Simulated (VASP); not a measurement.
# Rb2Pd (I4/mmm) in VASP: a series of runs

Runs on Rb2Pd. Level: r2SCAN. Tasks: single point.

All numbers are computed with VASP 6.6.1; they aren't measurements. Logs are shortened: lines on timing, memory, paths and dates and some standing lists are left out, and cuts for length are marked.

**1. The cell of the first run**

Symmetry: I4/mmm, No. 139, tetragonal system. The conventional cell has a = 5.656 Å, b = 5.656 Å, c = 8.123 Å, α = 90.00°, β = 90.00°, γ = 90.00°. Rb (site symmetry -4m2) has 4 Pd at 3.48 Å and 6 Rb at 4.00 to 4.06 Å within 4.6 Å. Pd (site symmetry 4/mmm) has 8 Rb at 3.48 Å within 4.6 Å.

**2. Single point, r2SCAN (strain -0.030 along x and y, -0.015 along z)**

File POSCAR:

```
Rb2Pd
1.0
    0.0000000000      3.9995214600      4.0613697300
    3.9995214600      0.0000000000      4.0613697300
    3.9995214600      3.9995214600      0.0000000000
Rb Pd
2 1
Direct
    0.2500000000      0.2500000000      0.2500000000
    0.7500000000      0.7500000000      0.7500000000
    0.0000000000      0.0000000000      0.0000000000
```

File INCAR.step1:

```
  ALGO = Normal
  EDIFF = 1E-4
  ENCUT = 520
  GGA = PE
  ISMEAR = 0
  LASPH = T
  LCHARG = F
  LREAL = F
  LWAVE = T
  NBANDS = 21
  NELM = 80
  PREC = Accurate
  SIGMA = 0.05
```

File INCAR.step2:

```
  ALGO = Normal
  EDIFF = 1E-6
  ENCUT = 520
  ISIF = 2
  ISMEAR = 0
  ISTART = 1
  LASPH = T
  LCHARG = T
  LELF = T
  LMIXTAU = T
  LREAL = F
  LVHAR = T
  LWAVE = F
  METAGGA = R2SCAN
  NBANDS = 21
  NELM = 80
  PREC = Accurate
  SIGMA = 0.05
```

File KPOINTS:

```
k-points
0
Gamma
  6 6 6
```

Potentials or basis: VASP PAW PBE potentials, release 64 (Rb_sv, Pd).

Command:

```bash
> cat potpaw_PBE.64/Rb_sv/POTCAR potpaw_PBE.64/Pd/POTCAR > POTCAR
> cp INCAR.step1 INCAR
> mpirun -np 1 vasp_std > vasp.out
> cp INCAR.step2 INCAR
> mpirun -np 1 vasp_std > vasp.out
```

OUTCAR:

```text
EDIFF = 1E-6
   ENCUT = 520
   ISIF = 2
   ISMEAR = 0
   ISTART = 1
   LASPH = T
   LREAL = F
   METAGGA = R2SCAN
   NELM = 80
   PREC = Accurate

 ion  position               nearest neighbor table
   1  0.250  0.250  0.250-   3 3.48   3 3.48   3 3.48   3 3.48   2 4.00   2 4.00   2 4.00   2 4.00
                             2 4.06   2 4.06
   2  0.750  0.750  0.750-   3 3.48   3 3.48   3 3.48   3 3.48   1 4.00   1 4.00   1 4.00   1 4.00
                             1 4.06   1 4.06
   3  0.000  0.000  0.000-   2 3.48   1 3.48   2 3.48   1 3.48   2 3.48   2 3.48   1 3.48   1 3.48

  LATTYP: Found a body centered tetragonal cell.
 ALAT       =     5.6561774917
 C/A-ratio  =     1.4360828443

  Lattice vectors:

 A1 = (  -3.9995214600,   0.0000000000,   4.0613697300)
 A2 = (   3.9995214600,   0.0000000000,   4.0613697300)
 A3 = (   0.0000000000,   3.9995214600,  -4.0613697300)

Analysis of symmetry for initial positions (statically):
=====================================================================
 Subroutine PRICEL returns:
 Original cell was already a primitive cell.

 Routine SETGRP: Setting up the symmetry group for a
 body centered tetragonal supercell.

 Subroutine GETGRP returns: Found 16 space group operations
 (whereof 16 operations were pure point group operations)
 out of a pool of 16 trial point group operations.

The static configuration has the point symmetry D_4h.

Analysis of symmetry for dynamics (positions and initial velocities):
=====================================================================
 Subroutine PRICEL returns:
 Original cell was already a primitive cell.

 Routine SETGRP: Setting up the symmetry group for a
 body centered tetragonal supercell.

 Subroutine GETGRP returns: Found 16 space group operations
 (whereof 16 operations were pure point group operations)
 out of a pool of 16 trial point group operations.

The dynamic configuration has the point symmetry D_4h.

 Subroutine INISYM returns: Found 16 space group operations
 (whereof 16 operations are pure point group operations),
 and found     1 'primitive' translations

----------------------------------------------------------------------------------------

                                     Primitive cell

  volume of cell :     129.9327

  direct lattice vectors                    reciprocal lattice vectors
     0.000000000  3.999521460  4.061369730    -0.125014956  0.125014956  0.123111175
     3.999521460  0.000000000  4.061369730     0.125014956 -0.125014956  0.123111175
     3.999521460  3.999521460  0.000000000     0.125014956  0.125014956 -0.123111175

  length of vectors
     5.700078595  5.700078595  5.656177492     0.215438715  0.215438715  0.215438715

  position of ions in fractional coordinates (direct lattice)
     0.250000000  0.250000000  0.250000000
     0.750000000  0.750000000  0.750000000
     0.000000000  0.000000000  0.000000000

  ion indices of the primitive-cell ions
   primitive index   ion index
                 1           1
                 2           2
                 3           3

----------------------------------------------------------------------------------------

 KPOINTS: k-points

Automatic generation of k-mesh.
 Grid dimensions read from file:
 generate k-points for:    6    6    6

 Generating k-lattice:

  Cartesian coordinates                     Fractional coordinates (reciprocal lattice)
    -0.020835826  0.020835826  0.020518529     0.166666667 -0.000000000  0.000000000
     0.020835826 -0.020835826  0.020518529    -0.000000000  0.166666667  0.000000000
     0.020835826  0.020835826 -0.020518529     0.000000000  0.000000000  0.166666667

  Length of vectors
     0.035906453  0.035906453  0.035906453

  Shift w.r.t. Gamma in fractional coordinates (k-lattice)
     0.000000000  0.000000000  0.000000000

 Subroutine IBZKPT returns following result:
 ===========================================

 Found     30 irreducible k-points:

 Following reciprocal coordinates:
            Coordinates               Weight
  0.000000  0.000000  0.000000      1.000000
  0.166667  0.000000  0.000000      8.000000
  0.333333  0.000000  0.000000      8.000000
  0.500000  0.000000  0.000000      4.000000
  0.166667  0.166667  0.000000      2.000000
  0.333333  0.166667  0.000000      8.000000
[... 16 lines left out ...]
  0.333333  0.000000  0.333333      4.000000
  0.500000  0.000000  0.333333     16.000000
 [... further k-points ...]
   k-points           NKPTS =     30   k-points in BZ     NKDIM =     30   number of bands    NBANDS=     21
   number of dos      NEDOS =    301   number of ions     NIONS =      3
   total plane-waves  NPLWV =  74088
   dimension x,y,z NGX =    42 NGY =   42 NGZ =   42
   dimension x,y,z NGXF=    84 NGYF=   84 NGZF=   84
   ions per type =               2   1
   NGX,Y,Z   is equivalent  to a cutoff of  12.25, 12.25, 12.34 a.u.
   NGXF,Y,Z  is equivalent  to a cutoff of  24.50, 24.50, 24.69 a.u.
 SYSTEM =  unknown system
   PREC   = accura    normal or accurate (medium, high low for compatibility)
   ISTART =      1    job   : 0-new  1-cont  2-samecut
   ICHARG =      0    charge: 1-file 2-atom 10-const
   ISPIN  =      1    spin polarized calculation?
   LNONCOLLINEAR =      F non collinear calculations
   LSORBIT =      F    spin-orbit coupling
   LASPH  =      T    aspherical Exc in radial PAW
   ENCUT  =  520.0 eV  38.22 Ry    6.18 a.u.  10.60 10.60 10.52*2*pi/ulx,y,z
   NELM   =     80;   NELMIN=  2; NELMDL=  0     # of ELM steps
   EDIFF  = 0.1E-05   stopping-criterion for ELM
   LREAL  =      F    real-space projection
[... 7 lines left out ...]
   TEBEG  =    0.0;   TEEND  =   0.0 temperature during run
   PSTRESS=    0.0 pullay stress
   NELECT =      28.0000    total number of electrons
   NUPDOWN=      -1.0000    fix difference up-down
   EMIN   =  10.00;   EMAX   =-10.00  energy-range for DOS
   EFERMI =   0.00;   METHOD = LEGACY
   ISMEAR =     0;   SIGMA  =   0.05  broadening in eV -4-tet -1-fermi 0-gaus
   EFERMI_NEDOS =   21; number of points for ismear=-14 and -15
   IALGO  =     38    algorithm
   IMIX   =      4    mixing-type and parameters
     AMIX     =   0.40;   BMIX     =  1.00
     AMIX_MAG =   1.60;   BMIX_MAG =  1.00
  volume/ion in A,a.u.               =      43.31       292.28
  Fermi-wavevector in a.u.,A,eV,Ry     =   0.981495  1.854756 13.106927  0.963332
  Thomas-Fermi vector in A             =   2.112506
   LORBIT       =      0    0 simple, 1 ext, 2 COOP (PROOUT), +10 PAW based schemes
   METAGGA = R2SCAN    functional components
   LHFCALC =     F    Hartree Fock is set to
   AEXX    =    0.0000 exact exchange contribution
   IVDW    =     0    specifies the selected vdW correction
   LEPSILON=     F    determine dielectric tensor
   LRPA    =     F    only Hartree local field effects (RPA)
 non-spin polarized calculation
 Gauss-broadening in eV      SIGMA  =   0.05
  energy-cutoff  :      520.00
  volume of cell :      129.93
 maximum number of plane-waves:      3535
   NGX = 21   NGY = 21   NGZ = 21

 number of electron      28.0000005 magnetization

 Free energy of the ion-electron system (eV)
  ---------------------------------------------------
  ext. energy  EPLUGINS =         0.00000000
  ---------------------------------------------------
  free energy    TOTEN  =       -50.45310024 eV

  energy without entropy =      -50.45310024  energy(sigma->0) =      -50.45310024

 E-fermi :   1.1546     XC(G=0):  -7.6465

 val. band max:        0.8446502691   @ k =   0.5000   0.0000   0.5000
 cond. band min:       1.8624943894   @ k =   0.5000   0.0000   0.0000
 fundamental gap:      1.0178441203
 Fermi energy:         1.1546192776

 k-point     1 :       0.0000    0.0000    0.0000
  band No.  band energies     occupation
      1     -27.6298      2.00000
      2     -27.5522      2.00000
      3     -11.3388      2.00000
      4     -11.3388      2.00000
      5     -11.2973      2.00000
      6     -11.0308      2.00000
[... 13 lines left out ...]
     20       5.6875      0.00000
     21       9.3147      0.00000

 k-point     2 :       0.1667    0.0000    0.0000
  band No.  band energies     occupation
      1     -27.6244      2.00000
      2     -27.5573      2.00000
      3     -11.3221      2.00000
      4     -11.3193      2.00000
      5     -11.2825      2.00000
      6     -11.0568      2.00000
[... 13 lines left out ...]
     20       6.5267      0.00000
     21       7.9986      0.00000

 k-point     3 :       0.3333    0.0000    0.0000
  band No.  band energies     occupation
      1     -27.6099      2.00000
      2     -27.5712      2.00000
      3     -11.2769      2.00000
      4     -11.2647      2.00000
      5     -11.2401      2.00000
      6     -11.1304      2.00000
[... 13 lines left out ...]
     20       6.4996      0.00000
     21       7.0327      0.00000

 k-point     4 :       0.5000    0.0000    0.0000
  band No.  band energies     occupation
      1     -27.5905      2.00000
      2     -27.5902      2.00000
      3     -11.2184      2.00000
      4     -11.2037      2.00000
      5     -11.1886      2.00000
      6     -11.1847      2.00000
[... 13 lines left out ...]
     20       6.0075      0.00000
     21       6.6331      0.00000

 k-point     5 :       0.1667    0.1667    0.0000
  band No.  band energies     occupation
      1     -27.6238      2.00000
      2     -27.5578      2.00000
      3     -11.3511      2.00000
      4     -11.3511      2.00000
      5     -11.2132      2.00000
      6     -11.1375      2.00000
[... 13 lines left out ...]
     20       6.7977      0.00000
     21       7.7309      0.00000

 k-point     6 :       0.3333    0.1667    0.0000
  band No.  band energies     occupation
      1     -27.6141      2.00000
      2     -27.5669      2.00000
      3     -11.3447      2.00000
      4     -11.3401      2.00000
      5     -11.2328      2.00000
      6     -11.1339      2.00000
[... 13 lines left out ...]
     20       6.8867      0.00000
     21       7.3171      0.00000

 k-point     7 :       0.5000    0.1667    0.0000
  band No.  band energies     occupation
      1     -27.5982      2.00000
      2     -27.5824      2.00000
      3     -11.3104      2.00000
      4     -11.3000      2.00000
      5     -11.2873      2.00000
      6     -11.0968      2.00000
[... 13 lines left out ...]
     20       6.7669      0.00000
     21       6.8345      0.00000
[... 291 lines left out ...]
      1     -27.5921      2.00000
      2     -27.5882      2.00000
      3     -11.4002      2.00000
      4     -11.3659      2.00000
      5     -11.1967      2.00000
      6     -11.1903      2.00000
[... 13 lines left out ...]
     20       6.3911      0.00000
     21       6.5650      0.00000

 k-point    21 :      -0.1667    0.3333    0.1667
  band No.  band energies     occupation
      1     -27.6016      2.00000
      2     -27.5789      2.00000
      3     -11.3605      2.00000
      4     -11.3445      2.00000
      5     -11.2841      2.00000
      6     -11.0983      2.00000
[... 13 lines left out ...]
     20       6.5354      0.00000
     21       6.8307      0.00000

 k-point    22 :      -0.3333    0.5000    0.1667
  band No.  band energies     occupation
      1     -27.5991      2.00000
      2     -27.5811      2.00000
      3     -11.4205      2.00000
      4     -11.4053      2.00000
      5     -11.2897      2.00000
      6     -11.0925      2.00000
[... 13 lines left out ...]
     20       6.2502      0.00000
     21       6.6928      0.00000

 k-point    23 :       0.3333    0.0000    0.3333
  band No.  band energies     occupation
      1     -27.6084      2.00000
      2     -27.5722      2.00000
      3     -11.3816      2.00000
      4     -11.3639      2.00000
      5     -11.3393      2.00000
      6     -11.0453      2.00000
[... 13 lines left out ...]
     20       6.0845      0.00000
     21       7.2683      0.00000

 k-point    24 :       0.5000    0.0000    0.3333
  band No.  band energies     occupation
      1     -27.5999      2.00000
      2     -27.5804      2.00000
      3     -11.4335      2.00000
      4     -11.3709      2.00000
      5     -11.3316      2.00000
      6     -11.0180      2.00000
[... 13 lines left out ...]
     20       6.1050      0.00000
     21       6.8126      0.00000

 [... further k-points ...]
[... 5 lines left out ...]
  --------------------------------------------------------------------------------------
  -------------------------------------------------------------------------------------
  Total        0.2553612      0.2553612      0.0658275      0.0000000     -0.0000000      0.0000000
  in kB        3.1488130      3.1488130      0.8117066      0.0000000     -0.0000000      0.0000000
  external PRESSURE =       2.3697775 kB  Pullay stress =       0.0000000 kB

 VOLUME and BASIS-vectors are now :
 -----------------------------------------------------------------------------
  energy-cutoff  :      520.00
  volume of cell :      129.93
      direct lattice vectors                 reciprocal lattice vectors
     0.000000000  3.999521460  4.061369730    -0.125014956  0.125014956  0.123111175
     3.999521460  0.000000000  4.061369730     0.125014956 -0.125014956  0.123111175
     3.999521460  3.999521460  0.000000000     0.125014956  0.125014956 -0.123111175

 POSITION                                       TOTAL-FORCE (eV/Angst)
 -----------------------------------------------------------------------------------
      1.99976      1.99976      2.03068         0.000000      0.000000     -0.000000
      5.99928      5.99928      6.09205        -0.000000     -0.000000      0.000000
      0.00000      0.00000      0.00000        -0.000000     -0.000000      0.000000
 -----------------------------------------------------------------------------------
    total drift:                               -0.000000     -0.000000     -0.000000

  FREE ENERGIE OF THE ION-ELECTRON SYSTEM (eV)
  ---------------------------------------------------
  free  energy   TOTEN  =       -50.4531002427 eV

  energy  without entropy=      -50.4531002427  energy(sigma->0) =      -50.45310024
```

It took 10 min on 1 thread of Intel Xeon 8259CL, shared host; peak memory 0.33 GiB.

What came out:

```
Free energy            : -50.4531 eV
Pressure               : 0.2 GPa
Band gap on the k mesh : 1.02 eV (least direct gap 1.13 eV)
```

Stress tensor (GPa, compression positive):
```
0.31 0.00 0.00
0.00 0.31 0.00
0.00 0.00 0.08
```

Levels at points of the mesh, in eV from the valence-band top:
```tsv
k point	band 12	band 13	band 14	band 15	band 16	band 17
(0.00, 0.00, 0.00)	-0.64	-0.64	-0.64	2.58	2.64	2.64
(0.50, 0.00, 0.00)	-0.68	-0.67	-0.38	1.02	3.48	3.55
(0.50, 0.50, 0.00)	-0.69	-0.66	-0.02	1.11	2.60	3.91
(0.50, 0.00, 0.50)	-0.68	-0.66	0.00	1.17	2.62	3.84
```

Caveat: the cell differs from its parent crystal (strain -0.030 along x and y, -0.015 along z); the PAW data sets were made with another functional, which shifts forces and pressure a little. A k mesh can miss the band edges.

[end of part 1 of 2]
